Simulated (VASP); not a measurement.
# Bi2Te2Pb2S3 (P-3m1) in VASP: notebook

Bi2Te2Pb2S3 is run at these levels: PBE; tasks: single point.

Everything below comes from runs of VASP 6.6.1. Logs are shortened: lines on timing, memory, paths and dates and some standing lists are left out, and cuts for length are marked.

## 1. The cell of the first run

The structure is trigonal, space group P-3m1 (No. 164). The conventional cell has a = 4.215 Å, b = 4.215 Å, c = 16.943 Å, α = 90.00°, β = 90.00°, γ = 120.00°. Within 4.0 Å of Bi (site symmetry 3m) lie 3 S at 3.01 Å and 3 Te at 3.03 Å. Te (site symmetry 3m) has 3 Bi at 3.03 Å and 3 Te at 3.83 Å within 4.0 Å. Pb (site symmetry 3m) has 6 S at 2.97 to 2.98 Å within 3.9 Å. S (site symmetry 3m) has 3 Pb at 2.97 Å and 3 Bi at 3.01 Å within 3.9 Å. S (site symmetry -3m) has 6 Pb at 2.98 Å within 3.9 Å.

## 2. Single point, PBE (biaxial xy strain -1.0%)

INCAR

```
  ALGO = Normal
  EDIFF = 1E-7
  ENCUT = 520
  GGA = PE
  ISIF = 2
  ISMEAR = 0
  LASPH = T
  LCHARG = F
  LREAL = F
  LUSENCCL = F
  LWAVE = F
  NBANDS = 54
  NELM = 60
  PREC = Accurate
  SIGMA = 0.01
```

KPOINTS

```
k-points
0
Gamma
  6 6 2
```

POSCAR

```
Bi2Te2Pb2S3
1.0
    4.2153012000      0.0000000000      0.0000000000
   -2.1076506000      3.6505579238      0.0000000000
    0.0000000000      0.0000000000     16.9431000000
Bi Te Pb S
2 2 2 3
Direct
    0.0000000000      0.0000000000      0.1941169883
    0.0000000000      0.0000000000      0.8058830117
    0.3333333333      0.6666666667      0.9126162452
    0.6666666667      0.3333333333      0.0873837548
    0.3333333333      0.6666666667      0.6014332951
    0.6666666667      0.3333333333      0.3985667049
    0.3333333333      0.6666666667      0.2982317828
    0.6666666667      0.3333333333      0.7017682172
    0.0000000000      0.0000000000      0.5000000000
```

Potentials or basis: VASP PAW PBE potentials, release 64 (Bi_d, Te, Pb_d, S).

The run is started by

```
> cat potpaw_PBE.64/Bi_d/POTCAR potpaw_PBE.64/Te/POTCAR potpaw_PBE.64/Pb_d/POTCAR potpaw_PBE.64/S/POTCAR > POTCAR
> mpirun -np 1 vasp_std > vasp.out
```

OUTCAR:

```text
EDIFF = 1E-7
   ENCUT = 520
   GGA = PE
   ISIF = 2
   ISMEAR = 0
   LASPH = T
   LREAL = F
   NELM = 60
   PREC = Accurate

 ion  position               nearest neighbor table
   1  0.000  0.000  0.194-   7 3.01   7 3.01   7 3.01   4 3.03   4 3.03   4 3.03
   2  0.000  0.000  0.806-   8 3.01   8 3.01   8 3.01   3 3.03   3 3.03   3 3.03
   3  0.333  0.667  0.913-   2 3.03   2 3.03   2 3.03
   4  0.667  0.333  0.087-   1 3.03   1 3.03   1 3.03
   5  0.333  0.667  0.601-   8 2.97   8 2.97   8 2.97   9 2.98   9 2.98   9 2.98
   6  0.667  0.333  0.399-   7 2.97   7 2.97   7 2.97   9 2.98   9 2.98   9 2.98
   7  0.333  0.667  0.298-   6 2.97   6 2.97   6 2.97   1 3.01   1 3.01   1 3.01
   8  0.667  0.333  0.702-   5 2.97   5 2.97   5 2.97   2 3.01   2 3.01   2 3.01
   9  0.000  0.000  0.500-   5 2.98   6 2.98   5 2.98   6 2.98   6 2.98   5 2.98

  LATTYP: Found a hexagonal cell.
 ALAT       =     4.2153012000
 C/A-ratio  =     4.0194280779

  Lattice vectors:

 A1 = (   4.2153012000,   0.0000000000,   0.0000000000)
 A2 = (  -2.1076506000,   3.6505579238,   0.0000000000)
 A3 = (   0.0000000000,   0.0000000000,  16.9431000000)

Analysis of symmetry for initial positions (statically):
=====================================================================
 Subroutine PRICEL returns:
 Original cell was already a primitive cell.

 Routine SETGRP: Setting up the symmetry group for a
 hexagonal supercell.

 Subroutine GETGRP returns: Found 12 space group operations
 (whereof 12 operations were pure point group operations)
 out of a pool of 24 trial point group operations.

The static configuration has the point symmetry D_3d.

Analysis of symmetry for dynamics (positions and initial velocities):
=====================================================================
 Subroutine PRICEL returns:
 Original cell was already a primitive cell.

 Routine SETGRP: Setting up the symmetry group for a
 hexagonal supercell.

 Subroutine GETGRP returns: Found 12 space group operations
 (whereof 12 operations were pure point group operations)
 out of a pool of 24 trial point group operations.

The dynamic configuration has the point symmetry D_3d.

 Subroutine INISYM returns: Found 12 space group operations
 (whereof 12 operations are pure point group operations),
 and found     1 'primitive' translations

----------------------------------------------------------------------------------------

                                     Primitive cell

  volume of cell :     260.7238

  direct lattice vectors                    reciprocal lattice vectors
     4.215301200  0.000000000  0.000000000     0.237230972  0.136965365 -0.000000000
    -2.107650600  3.650557924  0.000000000     0.000000000  0.273930731  0.000000000
     0.000000000  0.000000000 16.943100000     0.000000000 -0.000000000  0.059021076

  length of vectors
     4.215301200  4.215301200 16.943100000     0.273930731  0.273930731  0.059021076

  position of ions in fractional coordinates (direct lattice)
     0.000000000  0.000000000  0.194116988
     0.000000000  0.000000000  0.805883012
     0.333333333  0.666666667  0.912616245
     0.666666667  0.333333333  0.087383755
     0.333333333  0.666666667  0.601433295
     0.666666667  0.333333333  0.398566705
     0.333333333  0.666666667  0.298231783
     0.666666667  0.333333333  0.701768217
     0.000000000  0.000000000  0.500000000

  ion indices of the primitive-cell ions
   primitive index   ion index
                 1           1
                 2           2
                 3           3
                 4           4
                 5           5
                 6           6
                 7           7
                 8           8
                 9           9

----------------------------------------------------------------------------------------

 KPOINTS: k-points

Automatic generation of k-mesh.
 Grid dimensions read from file:
 generate k-points for:    6    6    2

 Generating k-lattice:

  Cartesian coordinates                     Fractional coordinates (reciprocal lattice)
     0.039538495  0.022827561 -0.000000000     0.166666667  0.000000000  0.000000000
     0.000000000  0.045655122  0.000000000     0.000000000  0.166666667  0.000000000
     0.000000000 -0.000000000  0.029510538     0.000000000  0.000000000  0.500000000

  Length of vectors
     0.045655122  0.045655122  0.029510538

  Shift w.r.t. Gamma in fractional coordinates (k-lattice)
     0.000000000  0.000000000  0.000000000

 Subroutine IBZKPT returns following result:
 ===========================================

 Found     14 irreducible k-points:

 Following reciprocal coordinates:
            Coordinates               Weight
  0.000000  0.000000  0.000000      1.000000
  0.166667  0.000000  0.000000      6.000000
  0.333333  0.000000  0.000000      6.000000
  0.500000  0.000000  0.000000      3.000000
  0.166667  0.166667  0.000000      6.000000
  0.333333  0.166667  0.000000     12.000000
  0.333333  0.333333  0.000000      2.000000
  0.000000  0.000000  0.500000      1.000000
  0.166667  0.000000  0.500000      6.000000
  0.333333  0.000000  0.500000      6.000000
  0.500000  0.000000  0.500000      3.000000
  0.166667  0.166667  0.500000      6.000000
  0.333333  0.166667  0.500000     12.000000
  0.333333  0.333333  0.500000      2.000000
   k-points           NKPTS =     14   k-points in BZ     NKDIM =     14   number of bands    NBANDS=     54
   number of dos      NEDOS =    301   number of ions     NIONS =      9
   total plane-waves  NPLWV = 129024
   dimension x,y,z NGX =    32 NGY =   32 NGZ =  126
   dimension x,y,z NGXF=    64 NGYF=   64 NGZF=  252
   ions per type =               2   2   2   3
   NGX,Y,Z   is equivalent  to a cutoff of  12.62, 12.62, 12.36 a.u.
   NGXF,Y,Z  is equivalent  to a cutoff of  25.24, 25.24, 24.73 a.u.
 SYSTEM =  unknown system
   PREC   = accura    normal or accurate (medium, high low for compatibility)
   ISTART =      0    job   : 0-new  1-cont  2-samecut
   ICHARG =      2    charge: 1-file 2-atom 10-const
   ISPIN  =      1    spin polarized calculation?
   LNONCOLLINEAR =      F non collinear calculations
   LSORBIT =      F    spin-orbit coupling
   LASPH  =      T    aspherical Exc in radial PAW
   ENCUT  =  520.0 eV  38.22 Ry    6.18 a.u.   7.84  7.84 31.50*2*pi/ulx,y,z
   NELM   =     60;   NELMIN=  2; NELMDL= -5     # of ELM steps
   EDIFF  = 0.1E-06   stopping-criterion for ELM
   LREAL  =      F    real-space projection
   EDIFFG = 0.1E-05   stopping-criterion for IOM
   NSW    =      0    number of steps for IOM
   IBRION =     -1    ionic relax: 0-MD 1-quasi-New 2-CG
   NFREE  =      0    steps in history (QN), initial steepest desc. (CG)
   ISIF   =      2    stress and relaxation
   ISYM   =      2    0-nonsym 1-usesym 2-fastsym
   POTIM  = 0.5000    time-step for ionic-motion
   TEBEG  =    0.0;   TEEND  =   0.0 temperature during run
   PSTRESS=    0.0 pullay stress
   NELECT =      88.0000    total number of electrons
   NUPDOWN=      -1.0000    fix difference up-down
   EMIN   =  10.00;   EMAX   =-10.00  energy-range for DOS
   EFERMI =   0.00;   METHOD = LEGACY
   ISMEAR =     0;   SIGMA  =   0.01  broadening in eV -4-tet -1-fermi 0-gaus
   EFERMI_NEDOS =   21; number of points for ismear=-14 and -15
   IALGO  =     38    algorithm
   IMIX   =      4    mixing-type and parameters
     AMIX     =   0.40;   BMIX     =  1.00
     AMIX_MAG =   1.60;   BMIX_MAG =  1.00
  volume/ion in A,a.u.               =      28.97       195.49
  Fermi-wavevector in a.u.,A,eV,Ry     =   1.139835  2.153977 17.677026  1.299225
  Thomas-Fermi vector in A             =   2.276538
   LORBIT       =      0    0 simple, 1 ext, 2 COOP (PROOUT), +10 PAW based schemes
   GGA     = PE    functional components
   LHFCALC =     F    Hartree Fock is set to
   AEXX    =    0.0000 exact exchange contribution
   IVDW    =     0    specifies the selected vdW correction
   LEPSILON=     F    determine dielectric tensor
   LRPA    =     F    only Hartree local field effects (RPA)
 non-spin polarized calculation
 Gauss-broadening in eV      SIGMA  =   0.01
  energy-cutoff  :      520.00
  volume of cell :      260.72
 maximum number of plane-waves:      7065
 NGX is ok and might be reduce to    32
   NGX = 15   NGY = 15   NGZ = 63

 number of electron      87.9999998 magnetization

 Free energy of the ion-electron system (eV)
  ---------------------------------------------------
  ext. energy  EPLUGINS =         0.00000000
  ---------------------------------------------------
  free energy    TOTEN  =       -37.09316490 eV

  energy without entropy =      -37.09316490  energy(sigma->0) =      -37.09316490

 E-fermi :   5.9767     XC(G=0):  -9.5005

 val. band max:        5.8878673834   @ k =   0.0000   0.0000   0.0000
 cond. band min:       6.2513282426   @ k =   0.0000   0.0000   0.0000
 fundamental gap:      0.3634608592
 Fermi energy:         5.9766766780

 k-point     1 :       0.0000    0.0000    0.0000
  band No.  band energies     occupation
      1     -17.2214      2.00000
      2     -17.2214      2.00000
      3     -17.2214      2.00000
      4     -17.2214      2.00000
      5     -17.2102      2.00000
      6     -17.2102      2.00000
[... 46 lines left out ...]
     53       8.7570      0.00000
     54       9.6360      0.00000

 k-point     2 :       0.1667    0.0000    0.0000
  band No.  band energies     occupation
      1     -17.2233      2.00000
      2     -17.2233      2.00000
      3     -17.2161      2.00000
      4     -17.2161      2.00000
      5     -17.2073      2.00000
      6     -17.2073      2.00000
[... 46 lines left out ...]
     53       9.2812      0.00000
     54       9.7526      0.00000
[... 625 lines left out ...]
     53       9.8316      0.00000
     54       9.9567      0.00000

 k-point    14 :       0.3333    0.3333    0.5000
  band No.  band energies     occupation
      1     -17.2206      2.00000
      2     -17.2206      2.00000
      3     -17.2162      2.00000
      4     -17.2162      2.00000
      5     -17.2065      2.00000
      6     -17.2065      2.00000
[... 46 lines left out ...]
     53       9.8933      0.00000
     54      10.1993      0.00000

------------------------ aborting loop because EDIFF is reached ----------------------------------------

  FORCE on cell =-STRESS in cart. coord.  units (eV):
  Direction    XX          YY          ZZ          XY          YZ          ZX
  --------------------------------------------------------------------------------------
  -------------------------------------------------------------------------------------
  Total        3.2180668      3.2180668      2.4876464      0.0000000     -0.0000000      0.0000000
  in kB       19.7753834     19.7753834     15.2868675      0.0000000     -0.0000000      0.0000000
  external PRESSURE =      18.2792115 kB  Pullay stress =       0.0000000 kB

 VOLUME and BASIS-vectors are now :
 -----------------------------------------------------------------------------
  energy-cutoff  :      520.00
  volume of cell :      260.72
      direct lattice vectors                 reciprocal lattice vectors
     4.215301200  0.000000000  0.000000000     0.237230972  0.136965365 -0.000000000
    -2.107650600  3.650557924  0.000000000     0.000000000  0.273930731  0.000000000
     0.000000000  0.000000000 16.943100000     0.000000000 -0.000000000  0.059021076

 POSITION                                       TOTAL-FORCE (eV/Angst)
 -----------------------------------------------------------------------------------
      0.00000      0.00000      3.28894         0.000000     -0.000000      0.006199
      0.00000      0.00000     13.65416         0.000000      0.000000     -0.006199
     -0.00000      2.43371     15.46255        -0.000000      0.000000      0.009836
      2.10765      1.21685      1.48055        -0.000000     -0.000000     -0.009836
     -0.00000      2.43371     10.19014         0.000000     -0.000000     -0.000100
      2.10765      1.21685      6.75296        -0.000000      0.000000      0.000100
     -0.00000      2.43371      5.05297        -0.000000      0.000000     -0.008728
      2.10765      1.21685     11.89013         0.000000     -0.000000      0.008728
      0.00000      0.00000      8.47155         0.000000      0.000000     -0.000000
 -----------------------------------------------------------------------------------
    total drift:                                0.000000      0.000000      0.000000

  FREE ENERGIE OF THE ION-ELECTRON SYSTEM (eV)
  ---------------------------------------------------
  free  energy   TOTEN  =       -37.0931649014 eV

  energy  without entropy=      -37.0931649014  energy(sigma->0) =      -37.09316490
```

Wall time 92 s (1 × NVIDIA H100 80GB with 1 thread of AMD EPYC 7R13 (Zen 3), shared host); peak memory 1.5 GiB.

What came out:

```yaml
Free_energy: -37.0932 eV
Pressure: 1.8 GPa
Largest_force: 0.010 eV/Å
Band_gap_on_the_k_mesh: 0.36 eV
```

Forces in eV/Å, atoms in the order of the input:
```
Bi   0.000  0.000  0.006
Bi   0.000  0.000 -0.006
Te   0.000  0.000  0.010
Te   0.000  0.000 -0.010
Pb   0.000  0.000  0.000
Pb   0.000  0.000  0.000
S    0.000  0.000 -0.009
S    0.000  0.000  0.009
S    0.000  0.000  0.000
```

Stress tensor (GPa, compression positive):
```
1.98 0.00 0.00
0.00 1.98 0.00
0.00 0.00 1.53
```

Caveat: the cell differs from its parent crystal (biaxial xy strain -1.0%); spin-orbit coupling is left out, which moves the levels of the heavy elements; this functional lacks dispersion, which binds layers or chains, so the pressure and a relaxed spacing across them are unreliable.

(Continued in part 2 of 2.)
